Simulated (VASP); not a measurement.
# Mg3Fe (Pmm2) in VASP: single point with PBE

Aim: the single point of Mg3Fe with PBE.

Everything below comes from runs of VASP 6.6.1. Logs are shortened: lines on timing, memory, paths and dates and some standing lists are left out, and cuts for length are marked.

## Step 1: Starting point

Symmetry: Pmm2, No. 25, orthorhombic system. The conventional cell has a = 2.933 Å, b = 4.670 Å, c = 5.149 Å, α = 90.00°, β = 90.00°, γ = 90.00°. Fe (site symmetry mm2) is surrounded by 10 Mg at 2.80 to 2.98 Å and 2 Fe at 2.93 Å. Mg (site symmetry mm2) has 10 Mg at 2.80 to 3.13 Å and 2 Fe at 2.80 Å as nearest neighbours. Mg (site symmetry mm2) has 8 Mg at 2.80 to 3.13 Å and 4 Fe at 2.88 Å as nearest neighbours. Mg (site symmetry mm2) is surrounded by 8 Mg at 2.93 Å and 4 Fe at 2.94 to 2.98 Å.

The cell comes from a database or a generator and needn't be the stable form of this composition.

## Step 2: Single point, PBE, collinear spin, ferromagnetic start

Contents of run.py:

```python
from ase.calculators.vasp import Vasp
from ase.dft.bandgap import bandgap
from ase.spacegroup import crystal

atoms = crystal(
    ['Fe', 'Mg', 'Mg', 'Mg'],
    basis=[[0.0, 0.0, 0.158813], [0.0, 0.5, 0.857841], [0.5, 0.5, 0.320174], [0.5, 0.0, 0.663173]],
    spacegroup=25,
    setting=1,
    cellpar=[2.933391, 4.669568, 5.148822, 90.0, 90.0, 90.0],
    primitive_cell=True,
)
atoms.set_initial_magnetic_moments([3.0, 0.0, 0.0, 0.0])
calc = Vasp(
    directory='calc',
    xc='pbe',
    pp='PBE',
    setups='recommended',
    prec='Accurate',
    encut=520,
    ediff=1e-07,
    ismear=0,
    sigma=0.1,
    lreal=False,
    lasph=True,
    nelm=120,
    algo='Normal',
    isif=2,
    lwave=False,
    lcharg=False,
    ispin=2,
    lorbit=11,
    lmaxmix=4,
    kpts=[9, 6, 5],
    gamma=True,
)
atoms.calc = calc

print('energy (eV):', atoms.get_potential_energy())
print('free energy (eV):', atoms.get_potential_energy(force_consistent=True))
print('forces (eV/A):')
print(atoms.get_forces())
print('stress (eV/A^3, Voigt):', atoms.get_stress())
print('Fermi level (eV):', calc.get_fermi_level())
print('moment (muB):', atoms.get_magnetic_moment())
print('site moments (muB):', atoms.get_magnetic_moments())
gap, top, bottom = bandgap(calc)
print('band gap (eV):', gap, 'from (spin, k, band)', top, 'to', bottom)
```

Potentials or basis: VASP PAW PBE potentials, release 64 (Fe, Mg).

Started as:

```console
python run.py
```

The log of the run:

```text
energy (eV): -11.76746073
free energy (eV): -11.77338558
forces (eV/A):
[[ 0.          0.          0.07124052]
 [ 0.          0.         -0.16599802]
 [ 0.          0.          0.15401729]
 [ 0.          0.         -0.05925978]]
stress (eV/A^3, Voigt): [-0.01245329 -0.0259252  -0.01821476 -0.         -0.         -0.        ]
Fermi level (eV): 3.51938628
moment (muB): 2.3056716
site moments (muB): [ 2.451e+00  1.000e-03 -2.000e-02 -2.300e-02]
band gap (eV): 0.0 from (spin, k, band) (None, None, None) to (None, None, None)
```

OUTCAR:

```text
ENCUT = 520.000000
   EDIFF = 1.00e-07
   GGA = PE
   PREC = Accurate
   ISIF = 2
   ISMEAR = 0
   ISPIN = 2
   LORBIT = 11
   NELM = 120
   LASPH = .TRUE.
   LREAL = .FALSE.

 ion  position               nearest neighbor table
   1  0.000  0.000  0.159-   2 2.80   2 2.80   3 2.88   3 2.88   3 2.88   3 2.88   4 2.94   4 2.94
                             4 2.98   4 2.98
   2  0.000  0.500  0.858-   3 2.80   3 2.80   1 2.80   1 2.80   4 2.93   4 2.93   4 2.93   4 2.93
                             3 3.13   3 3.13
   3  0.500  0.500  0.320-   2 2.80   2 2.80   1 2.88   1 2.88   1 2.88   1 2.88   4 2.93   4 2.93
                             2 3.13   2 3.13
   4  0.500  0.000  0.663-   3 2.93   3 2.93   2 2.93   2 2.93   2 2.93   2 2.93   1 2.94   1 2.94
                             1 2.98   1 2.98

  LATTYP: Found a simple orthorhombic cell.
 ALAT       =     2.9333910000
 B/A-ratio  =     1.5918668872
 C/A-ratio  =     1.7552457207

  Lattice vectors:

 A1 = (   2.9333910000,   0.0000000000,   0.0000000000)
 A2 = (   0.0000000000,   4.6695680000,   0.0000000000)
 A3 = (   0.0000000000,   0.0000000000,   5.1488220000)

Analysis of symmetry for initial positions (statically):
=====================================================================
 Subroutine PRICEL returns:
 Original cell was already a primitive cell.

 Routine SETGRP: Setting up the symmetry group for a
 simple orthorhombic supercell.

 Subroutine GETGRP returns: Found  4 space group operations
 (whereof  4 operations were pure point group operations)
 out of a pool of  8 trial point group operations.

The static configuration has the point symmetry C_2v.

Analysis of symmetry for dynamics (positions and initial velocities):
=====================================================================
 Subroutine PRICEL returns:
 Original cell was already a primitive cell.

 Routine SETGRP: Setting up the symmetry group for a
 simple orthorhombic supercell.

 Subroutine GETGRP returns: Found  4 space group operations
 (whereof  4 operations were pure point group operations)
 out of a pool of  8 trial point group operations.

The dynamic configuration has the point symmetry C_2v.

Analysis of structural, dynamic, and magnetic symmetry:
=====================================================================
 Subroutine PRICEL returns:
 Original cell was already a primitive cell.

 Routine SETGRP: Setting up the symmetry group for a
 simple orthorhombic supercell.

 Subroutine GETGRP returns: Found  4 space group operations
 (whereof  4 operations were pure point group operations)
 out of a pool of  8 trial point group operations.

The overall configuration has the point symmetry C_2v.

 Subroutine INISYM returns: Found  4 space group operations
 (whereof  4 operations are pure point group operations),
 and found     1 'primitive' translations

----------------------------------------------------------------------------------------

                                     Primitive cell

  volume of cell :      70.5269

  direct lattice vectors                    reciprocal lattice vectors
     2.933391000  0.000000000  0.000000000     0.340902389  0.000000000  0.000000000
     0.000000000  4.669568000  0.000000000     0.000000000  0.214152573  0.000000000
     0.000000000  0.000000000  5.148822000     0.000000000  0.000000000  0.194219183

  length of vectors
     2.933391000  4.669568000  5.148822000     0.340902389  0.214152573  0.194219183
[... 110 lines left out ...]
   GGA     = PE    functional components
   LHFCALC =     F    Hartree Fock is set to
   AEXX    =    0.0000 exact exchange contribution
   IVDW    =     0    specifies the selected vdW correction
   LEPSILON=     F    determine dielectric tensor
   LRPA    =     F    only Hartree local field effects (RPA)
 spin polarized calculation
 Gauss-broadening in eV      SIGMA  =   0.10
  energy-cutoff  :      520.00
  volume of cell :       70.53
 maximum number of plane-waves:      1923
 NGX is ok and might be reduce to    24
   NGX = 11   NGY = 17   NGZ = 19

 number of electron      13.9999998 magnetization       2.3056716

 Free energy of the ion-electron system (eV)
  ---------------------------------------------------
  ext. energy  EPLUGINS =         0.00000000
  ---------------------------------------------------
  free energy    TOTEN  =       -11.77338558 eV

  energy without entropy =      -11.76153589  energy(sigma->0) =      -11.76746073

 E-fermi :   3.5194     XC(G=0):  -9.6908

 val. band max:        3.5165535051   @ k =   0.1111   0.5000   0.0000
 cond. band min:       3.5212506322   @ k =   0.2222   0.0000   0.2000
 fundamental gap:      0.0046971271
 Fermi energy:         3.5193862841

 spin component 1

 k-point     1 :       0.0000    0.0000    0.0000
  band No.  band energies     occupation
      1      -3.9412      1.00000
      2       0.4165      1.00000
      3       1.0537      1.00000
      4       1.1780      1.00000
      5       1.7445      1.00000
      6       1.8406      1.00000
      7       1.8748      1.00000
      8       2.4354      1.00000
      9       2.5382      1.00000
     10       4.6168      0.00000
     11       7.4298      0.00000
     12       8.6159      0.00000
     13       8.9511      0.00000
[... 356 lines left out ...]
      2       0.6327      1.00000
      3       1.0717      1.00000
      4       1.2747      1.00000
      5       1.3447      1.00000
      6       1.8064      1.00000
      7       2.3574      1.00000
      8       4.2773      0.00000
      9       4.7870      0.00000
     10       5.7641      0.00000
     11       6.3131      0.00000
     12       7.8564      0.00000
     13       7.9207      0.00000

 [... further k-points ...]

 spin component 2

 k-point     1 :       0.0000    0.0000    0.0000
  band No.  band energies     occupation
      1      -3.9335      1.00000
      2       0.9268      1.00000
      3       1.6599      1.00000
      4       2.1544      1.00000
      5       2.3649      1.00000
      6       3.3753      0.97920
      7       3.6097      0.10069
      8       4.6138      0.00000
      9       4.6221      0.00000
     10       5.5387      0.00000
     11       7.4859      0.00000
     12       8.6158      0.00000
     13       9.2923      0.00000
[... 356 lines left out ...]
      2       1.2093      1.00000
      3       2.8010      1.00000
      4       2.8454      1.00000
      5       2.9802      1.00000
      6       3.6520      0.03037
      7       3.8872      0.00000
      8       4.8894      0.00000
      9       5.3068      0.00000
     10       6.2028      0.00000
     11       6.6718      0.00000
     12       8.1114      0.00000
     13       8.1216      0.00000

 [... further k-points ...]

------------------------ aborting loop because EDIFF is reached ----------------------------------------

  FORCE on cell =-STRESS in cart. coord.  units (eV):
  Direction    XX          YY          ZZ          XY          YZ          ZX
  --------------------------------------------------------------------------------------
  -------------------------------------------------------------------------------------
  Total        0.8782908      1.8284220      1.2846289      0.0000000      0.0000000      0.0000000
  in kB       19.9523647     41.5367461     29.1832560      0.0000000      0.0000000      0.0000000
  external PRESSURE =      30.2241223 kB  Pullay stress =       0.0000000 kB

 VOLUME and BASIS-vectors are now :
 -----------------------------------------------------------------------------
  energy-cutoff  :      520.00
  volume of cell :       70.53
      direct lattice vectors                 reciprocal lattice vectors
     2.933391000  0.000000000  0.000000000     0.340902389  0.000000000  0.000000000
     0.000000000  4.669568000  0.000000000     0.000000000  0.214152573  0.000000000
     0.000000000  0.000000000  5.148822000     0.000000000  0.000000000  0.194219183

 POSITION                                       TOTAL-FORCE (eV/Angst)
 -----------------------------------------------------------------------------------
      0.00000      0.00000      0.81770         0.000000      0.000000      0.071241
      0.00000      2.33478      4.41687         0.000000      0.000000     -0.165998
      1.46670      2.33478      1.64852         0.000000      0.000000      0.154017
      1.46670      0.00000      3.41456         0.000000      0.000000     -0.059260
 -----------------------------------------------------------------------------------
    total drift:                                0.000000      0.000000     -0.001099

  FREE ENERGIE OF THE ION-ELECTRON SYSTEM (eV)
  ---------------------------------------------------
  free  energy   TOTEN  =       -11.7733855798 eV

  energy  without entropy=      -11.7615358879  energy(sigma->0) =      -11.76746073

 total charge

# of ion       s       p       d       tot
------------------------------------------
    1        0.385   0.300   6.165   6.850
    2        0.229   0.167   0.021   0.417
    3        0.218   0.166   0.021   0.405
    4        0.212   0.165   0.019   0.395
--------------------------------------------------
tot          1.044   0.798   6.226   8.068

 magnetization (x)

# of ion       s       p       d       tot
------------------------------------------
    1        0.018  -0.001   2.434   2.451
    2       -0.001   0.003  -0.001   0.001
    3       -0.009  -0.010  -0.001  -0.020
    4       -0.009  -0.014  -0.001  -0.023
--------------------------------------------------
tot         -0.001  -0.022   2.431   2.408
```

INCAR:

```text
ENCUT = 520.000000
SIGMA = 0.100000
EDIFF = 1.00e-07
ALGO = Normal
GGA = PE
PREC = Accurate
ISIF = 2
ISMEAR = 0
ISPIN = 2
LMAXMIX = 4
LORBIT = 11
NELM = 120
LASPH = .TRUE.
LCHARG = .FALSE.
LWAVE = .FALSE.
LREAL = .FALSE.
MAGMOM = 1*3.0000 3*0.0000
```

Run time: 3.2 min. Hardware: 1 thread of Intel Xeon Platinum 8375C at 2.90GHz (Ice Lake), shared host; peak memory 0.27 GiB.

What came out:

```yaml
Free_energy: -11.7734 eV
Pressure: 3.0 GPa
Largest_force: 0.166 eV/Å
Band_gap_on_the_k_mesh: none (metal or under the smearing width)
Net_moment: 2.31 μB per cell
Site_moments: Fe +2.45; Mg +0.00, -0.02 μB
Valence_electrons_inside_the_program's_atomic_spheres: Fe 6.85; Mg 0.42, 0.41, 0.40
```

Forces on the atoms (eV/Å):
```
Fe   0.000  0.000  0.071
Mg   0.000  0.000 -0.166
Mg   0.000  0.000  0.154
Mg   0.000  0.000 -0.059
```

Stress tensor (GPa, compression positive):
```
2.00 0.00 0.00
0.00 4.15 0.00
0.00 0.00 2.92
```

Levels at points of the mesh, in eV from the Fermi level:
Spin up:
| k point | band 5 | band 6 | band 7 | band 8 | band 9 | band 10 | band 11 | band 12 |
| --- | --- | --- | --- | --- | --- | --- | --- | --- |
| (0.00, 0.00, 0.00) | -1.77 | -1.68 | -1.64 | -1.08 | -0.98 | 1.10 | 3.91 | 5.10 |
| (0.00, 0.50, 0.00) | -1.91 | -1.68 | -1.66 | -0.89 | -0.37 | 1.26 | 1.29 | 7.12 |
Spin down:
```
           k point  band 3  band 4  band 5  band 6  band 7  band 8  band 9  band 10
(0.00, 0.00, 0.00)   -1.86   -1.36   -1.15   -0.14    0.09    1.09    1.10     2.02
(0.00, 0.50, 0.00)   -1.33   -1.29   -0.70   -0.46   -0.33    1.07    1.10     2.05
```
